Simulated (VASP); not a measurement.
# SrCuSi (P-6m2) in VASP: a series of runs

SrCuSi is run at these levels: PBEsol; tasks: single point.

All numbers are computed with VASP 6.6.1; they aren't measurements. Logs are shortened: lines on timing, memory, paths and dates and some standing lists are left out, and cuts for length are marked.

## (1) The cell of the first run

It takes space group P-6m2 (No. 187, hexagonal). Conventional cell: a = 4.236 Å, b = 4.236 Å, c = 4.365 Å, α = 90.00°, β = 90.00°, γ = 120.00°. Within 4.4 Å of Sr (site symmetry -6m2) lie 6 Cu at 3.28 Å and 6 Si at 3.28 Å and 8 Sr at 4.24 to 4.36 Å. Si (site symmetry -6m2) has 3 Cu at 2.45 Å and 6 Sr at 3.28 Å within 3.3 Å. Within 3.3 Å of Cu (site symmetry -6m2) lie 3 Si at 2.45 Å and 6 Sr at 3.28 Å.

## (2) Single point, PBEsol (biaxial strain in the a-b plane: +4.5 %, then relaxed in part)

Input file INCAR:

```
SYSTEM = SrCuSi
ALGO = Fast
EDIFF = 1E-6
ENCUT = 520
GGA = PS
ISIF = 2
ISMEAR = 0
LASPH = .True.
LCHARG = .False.
LREAL = .False.
LWAVE = .False.
NBANDS = 20
NELM = 80
PREC = Accurate
SIGMA = 0.1
```

Input file KPOINTS:

```
k-points
0
Gamma
  12 12 10
  0 0 0
```

Input file POSCAR:

```
SrCuSi
1.0
    4.2359354273      0.0000000000      0.0000000000
   -2.1179677137      3.6684276889      0.0000000000
    0.0000000000      0.0000000000      4.3647534323
Sr Si Cu
1 1 1
Direct
    0.0000000000      0.0000000000      0.0000000000
    0.6666666667      0.3333333333      0.5000000000
    0.3333333333      0.6666666667      0.5000000000
```

Potentials or basis: VASP PAW PBE potentials, release 64 (Sr_sv, Si, Cu).

Started as:

```bash
$ cat potpaw_PBE.64/Sr_sv/POTCAR potpaw_PBE.64/Si/POTCAR potpaw_PBE.64/Cu/POTCAR > POTCAR
$ mpirun -np 1 vasp_std > vasp.out
```

OUTCAR:

```text
SYSTEM = SrCuSi
   EDIFF = 1E-6
   ENCUT = 520
   GGA = PS
   ISIF = 2
   ISMEAR = 0
   LASPH = .True.
   LREAL = .False.
   NELM = 80
   PREC = Accurate

 ion  position               nearest neighbor table
   1  0.000  0.000  0.000-   2 3.28   3 3.28   2 3.28   3 3.28   2 3.28   2 3.28   3 3.28   3 3.28
                             2 3.28   2 3.28   3 3.28   3 3.28
   2  0.667  0.333  0.500-   3 2.45   3 2.45   3 2.45   1 3.28   1 3.28   1 3.28   1 3.28   1 3.28
                             1 3.28
   3  0.333  0.667  0.500-   2 2.45   2 2.45   2 2.45   1 3.28   1 3.28   1 3.28   1 3.28   1 3.28
                             1 3.28

  LATTYP: Found a hexagonal cell.
 ALAT       =     4.2359354273
 C/A-ratio  =     1.0304107575

  Lattice vectors:

 A1 = (   4.2359354273,   0.0000000000,   0.0000000000)
 A2 = (  -2.1179677137,   3.6684276889,   0.0000000000)
 A3 = (   0.0000000000,   0.0000000000,   4.3647534323)

Analysis of symmetry for initial positions (statically):
=====================================================================
 Subroutine PRICEL returns:
 Original cell was already a primitive cell.

 Routine SETGRP: Setting up the symmetry group for a
 hexagonal supercell.

 Subroutine GETGRP returns: Found 12 space group operations
 (whereof 12 operations were pure point group operations)
 out of a pool of 24 trial point group operations.

The static configuration has the point symmetry D_3h.

Analysis of symmetry for dynamics (positions and initial velocities):
=====================================================================
 Subroutine PRICEL returns:
 Original cell was already a primitive cell.

 Routine SETGRP: Setting up the symmetry group for a
 hexagonal supercell.

 Subroutine GETGRP returns: Found 12 space group operations
 (whereof 12 operations were pure point group operations)
 out of a pool of 24 trial point group operations.

The dynamic configuration has the point symmetry D_3h.

 Subroutine INISYM returns: Found 12 space group operations
 (whereof 12 operations are pure point group operations),
 and found     1 'primitive' translations

----------------------------------------------------------------------------------------

                                     Primitive cell

  volume of cell :      67.8249

[... 82 lines left out ...]
   ISTART =      0    job   : 0-new  1-cont  2-samecut
   ICHARG =      2    charge: 1-file 2-atom 10-const
   ISPIN  =      1    spin polarized calculation?
   LNONCOLLINEAR =      F non collinear calculations
   LSORBIT =      F    spin-orbit coupling
   LASPH  =      T    aspherical Exc in radial PAW
   ENCUT  =  520.0 eV  38.22 Ry    6.18 a.u.   7.88  7.88  8.12*2*pi/ulx,y,z
   NELM   =     80;   NELMIN=  2; NELMDL= -5     # of ELM steps
   EDIFF  = 0.1E-05   stopping-criterion for ELM
   LREAL  =      F    real-space projection
   EDIFFG = 0.1E-04   stopping-criterion for IOM
   NSW    =      0    number of steps for IOM
   IBRION =     -1    ionic relax: 0-MD 1-quasi-New 2-CG
   NFREE  =      0    steps in history (QN), initial steepest desc. (CG)
   ISIF   =      2    stress and relaxation
   ISYM   =      2    0-nonsym 1-usesym 2-fastsym
   POTIM  = 0.5000    time-step for ionic-motion
   TEBEG  =    0.0;   TEEND  =   0.0 temperature during run
   PSTRESS=    0.0 pullay stress
   NELECT =      25.0000    total number of electrons
   NUPDOWN=      -1.0000    fix difference up-down
   EMIN   =  10.00;   EMAX   =-10.00  energy-range for DOS
   EFERMI =   0.00;   METHOD = LEGACY
   ISMEAR =     0;   SIGMA  =   0.10  broadening in eV -4-tet -1-fermi 0-gaus
   EFERMI_NEDOS =   21; number of points for ismear=-14 and -15
   IALGO  =     68    algorithm
   IMIX   =      4    mixing-type and parameters
     AMIX     =   0.40;   BMIX     =  1.00
     AMIX_MAG =   1.60;   BMIX_MAG =  1.00
  volume/ion in A,a.u.               =      22.61       152.57
  Fermi-wavevector in a.u.,A,eV,Ry     =   1.173794  2.218149 18.745998  1.377792
  Thomas-Fermi vector in A             =   2.310201
   LORBIT       =      0    0 simple, 1 ext, 2 COOP (PROOUT), +10 PAW based schemes
   GGA     = PS    functional components
   LHFCALC =     F    Hartree Fock is set to
   AEXX    =    0.0000 exact exchange contribution
   IVDW    =     0    specifies the selected vdW correction
   LEPSILON=     F    determine dielectric tensor
   LRPA    =     F    only Hartree local field effects (RPA)
 non-spin polarized calculation
 RMM-DIIS sequential band-by-band and
 Gauss-broadening in eV      SIGMA  =   0.10
  energy-cutoff  :      520.00
  volume of cell :       67.82
 maximum number of plane-waves:      1857
 NGX is ok and might be reduce to    32
   NGX = 15   NGY = 15   NGZ = 17

 number of electron      24.9999987 magnetization

 Free energy of the ion-electron system (eV)
  ---------------------------------------------------
  ext. energy  EPLUGINS =         0.00000000
  ---------------------------------------------------
  free energy    TOTEN  =       -12.85405157 eV

  energy without entropy =      -12.84486549  energy(sigma->0) =      -12.84945853

 E-fermi :   4.0433     XC(G=0):  -9.8479

 val. band max:        4.0309535116   @ k =   0.4167   0.0000   0.1000
 cond. band min:       4.0533876003   @ k =   0.1667   0.0000   0.0000
 fundamental gap:      0.0224340886
 Fermi energy:         4.0432989701

 k-point     1 :       0.0000    0.0000    0.0000
  band No.  band energies     occupation
      1     -30.6727      2.00000
      2     -12.7070      2.00000
      3     -12.6962      2.00000
      4     -12.6962      2.00000
      5      -4.5054      2.00000
      6       0.5721      2.00000
[... 541 lines left out ...]
     19      10.1232      0.00000
     20      11.2335      0.00000

 [... further k-points ...]
[... 5 lines left out ...]
  --------------------------------------------------------------------------------------
  -------------------------------------------------------------------------------------
  Total       -1.5878848     -1.5878848      0.0377860      0.0000000      0.0000000      0.0000000
  in kB      -37.5094384    -37.5094384      0.8925909      0.0000000      0.0000000      0.0000000
  external PRESSURE =     -24.7087620 kB  Pullay stress =       0.0000000 kB

 VOLUME and BASIS-vectors are now :
 -----------------------------------------------------------------------------
  energy-cutoff  :      520.00
  volume of cell :       67.82
      direct lattice vectors                 reciprocal lattice vectors
     4.235935427  0.000000000  0.000000000     0.236075365  0.136298175  0.000000000
    -2.117967714  3.668427689  0.000000000     0.000000000  0.272596350  0.000000000
     0.000000000  0.000000000  4.364753432     0.000000000  0.000000000  0.229108016

 POSITION                                       TOTAL-FORCE (eV/Angst)
 -----------------------------------------------------------------------------------
      0.00000      0.00000      0.00000         0.000000      0.000000      0.000000
      2.11797      1.22281      2.18238         0.000000     -0.000000      0.000000
     -0.00000      2.44562      2.18238        -0.000000      0.000000      0.000000
 -----------------------------------------------------------------------------------
    total drift:                               -0.000000      0.000000     -0.000000

  FREE ENERGIE OF THE ION-ELECTRON SYSTEM (eV)
  ---------------------------------------------------
  free  energy   TOTEN  =       -12.8540515750 eV

  energy  without entropy=      -12.8448654868  energy(sigma->0) =      -12.84945853
```

It took 79 s on 1 thread of Intel Xeon 6975P-C (Granite Rapids), shared host; peak memory 0.31 GiB.

Results:

| Quantity | Value |
| --- | --- |
| Free energy | -12.8541 eV |
| Pressure | -2.5 GPa |
| Band gap on the k mesh | zero (an odd number of electrons rules out a gap without spin polarisation) |

Caveat: the cell differs from its parent crystal (biaxial strain in the a-b plane: +4.5 %, then relaxed in part); the PAW data sets were made with another functional, which shifts forces and pressure a little.

## (3) Single point, PBEsol (biaxial strain in the a-b plane: +3.0 %)

Input file INCAR:

```
ALGO = Fast ; EDIFF = 1E-6
ENCUT = 520 ; GGA = PS
ISIF = 2 ; ISMEAR = 0
LASPH = True ; LCHARG = False
LREAL = False ; LWAVE = False
NBANDS = 20 ; NELM = 80
PREC = Accurate ; SIGMA = 0.1
```

Input file KPOINTS:

```
k-points
0
Gamma
  12 12 10
```

Input file POSCAR:

```
SrCuSi
1.0
    4.1751325265      0.0000000000      0.0000000000
   -2.0875662632      3.6157708321      0.0000000000
    0.0000000000      0.0000000000      4.5356316312
Sr Si Cu
1 1 1
Direct
    0.0000000000      0.0000000000      0.0000000000
    0.6666666667      0.3333333333      0.5000000000
    0.3333333333      0.6666666667      0.5000000000
```

Potentials or basis: VASP PAW PBE potentials, release 64 (Sr_sv, Si, Cu).

Started as:

```bash
$ cat potpaw_PBE.64/Sr_sv/POTCAR potpaw_PBE.64/Si/POTCAR potpaw_PBE.64/Cu/POTCAR > POTCAR
$ mpirun -np 1 vasp_std > vasp.out
```

Wall time 2.1 min (1 thread of Intel Xeon 6975P-C (Granite Rapids), shared host); peak memory 0.31 GiB.

The run converged. Its results:

```
Free energy            : -12.8930 eV
Pressure               : -2.5 GPa
Band gap on the k mesh : zero (an odd number of electrons rules out a gap without spin polarisation)
```

Stress tensor (GPa, compression positive):
```
-3.36  0.00  0.00
 0.00 -3.36  0.00
 0.00  0.00 -0.85
```

Levels at points of the mesh, in eV from the Fermi level:
```csv
k point,band 10,band 11,band 12,band 13,band 14,band 15
"(0.00, 0.00, 0.00)",-2.79,-0.21,1.03,1.03,1.16,2.91
"(0.50, 0.00, 0.00)",-2.86,-2.82,-0.05,0.04,1.22,3.72
"(0.00, 0.00, 0.50)",-2.83,-2.64,1.94,1.94,3.20,3.20
"(0.50, 0.00, 0.50)",-2.79,-2.59,-0.67,-0.62,0.29,3.67
```

Caveat: the cell differs from its parent crystal (biaxial strain in the a-b plane: +3.0 %); the PAW data sets were made with another functional, which shifts forces and pressure a little.

## (4) Single point, PBEsol (biaxial strain in the a-b plane: +4.5 %)

Input file INCAR:

```
SYSTEM = SrCuSi
ALGO     = Fast           ! electronic algorithm
EDIFF    = 1E-6           ! SCF threshold, eV
ENCUT    = 520            ! plane-wave cutoff, eV
GGA      = PS             ! functional
ISIF     = 2              ! what is computed and relaxed
ISMEAR   = 0              ! smearing method
LASPH    = .TRUE.         ! aspherical terms in the spheres
LCHARG   = .TRUE.         ! write CHGCAR
LELF     = .TRUE.         ! ELF
LREAL    = .FALSE.        ! projectors in reciprocal space
LVHAR    = .TRUE.       
LWAVE    = .FALSE.        ! write WAVECAR
NBANDS   = 20             ! bands
NELM     = 100            ! most SCF steps
PREC     = Accurate       ! precision mode
SIGMA    = 0.1            ! smearing width, eV
```

Input file KPOINTS:

```
k-points
0
G
  12 12 10
  0 0 0
```

Input file POSCAR:

```
SrCuSi
1.0
    4.2359354273      0.0000000000      0.0000000000
   -2.1179677137      3.6684276889      0.0000000000
    0.0000000000      0.0000000000      4.4940627059
Sr Si Cu
1 1 1
Direct
    0.0000000000      0.0000000000      0.0000000000
    0.6666666667      0.3333333333      0.5000000000
    0.3333333333      0.6666666667      0.5000000000
```

Started as:

```bash
$ cat potpaw_PBE.64/Sr_sv/POTCAR potpaw_PBE.64/Si/POTCAR potpaw_PBE.64/Cu/POTCAR > POTCAR
$ mpirun -np 1 vasp_std > vasp.out
```

Wall time 2.1 min (1 thread of Intel Xeon 6975P-C (Granite Rapids), shared host); peak memory 0.31 GiB.

Results (log left out):

```yaml
Free_energy: -12.8467 eV
Pressure: -3.8 GPa
Band_gap_on_the_k_mesh: zero (an odd number of electrons rules out a gap without spin polarisation)
```

Stress tensor (GPa, compression positive):
```
-4.88  0.00  0.00
 0.00 -4.88  0.00
 0.00  0.00 -1.51
```

Levels at points of the mesh, in eV from the Fermi level:
```tsv
k point	band 10	band 11	band 12	band 13	band 14	band 15
(0.00, 0.00, 0.00)	-2.74	-0.10	0.89	0.89	1.24	2.60
(0.50, 0.00, 0.00)	-2.80	-2.78	-0.12	0.11	1.18	3.76
(0.00, 0.00, 0.50)	-2.78	-2.59	1.79	1.79	3.06	3.06
(0.50, 0.00, 0.50)	-2.73	-2.53	-0.73	-0.68	0.28	3.52
```

Caveat: the cell differs from its parent crystal (biaxial strain in the a-b plane: +4.5 %); the cell stands under tension; the PAW data sets were made with another functional, which shifts forces and pressure a little.

## (5) Summary

| cell | gap on the mesh (eV) | pressure (GPa) |
| --- | --- | --- |
| a = 4.236, b = 4.236, c = 4.365 Å, angles 90.0, 90.0, 120.0°, 3 atoms | none | -2.5 |
| a = 4.175, b = 4.175, c = 4.536 Å, angles 90.0, 90.0, 120.0°, 3 atoms | none | -2.5 |
| a = 4.236, b = 4.236, c = 4.494 Å, angles 90.0, 90.0, 120.0°, 3 atoms | none | -3.8 |

Alike in all rows: task single point; level PBEsol; potentials or basis VASP PAW PBE potentials, release 64 (Sr_sv, Si, Cu); no spin polarisation; k mesh 12 × 12 × 10; cutoff (eV) 520; smearing gaussian 0.1 eV.

Caveats: the PAW data sets were made with another functional, which shifts forces and pressure a little; the cell stands under tension (at least some runs).

Total energies depend on the potentials used, so only differences within one code and one set of settings carry meaning.

The gap in the log of VASP goes by the Fermi energy; the results here count the filled bands.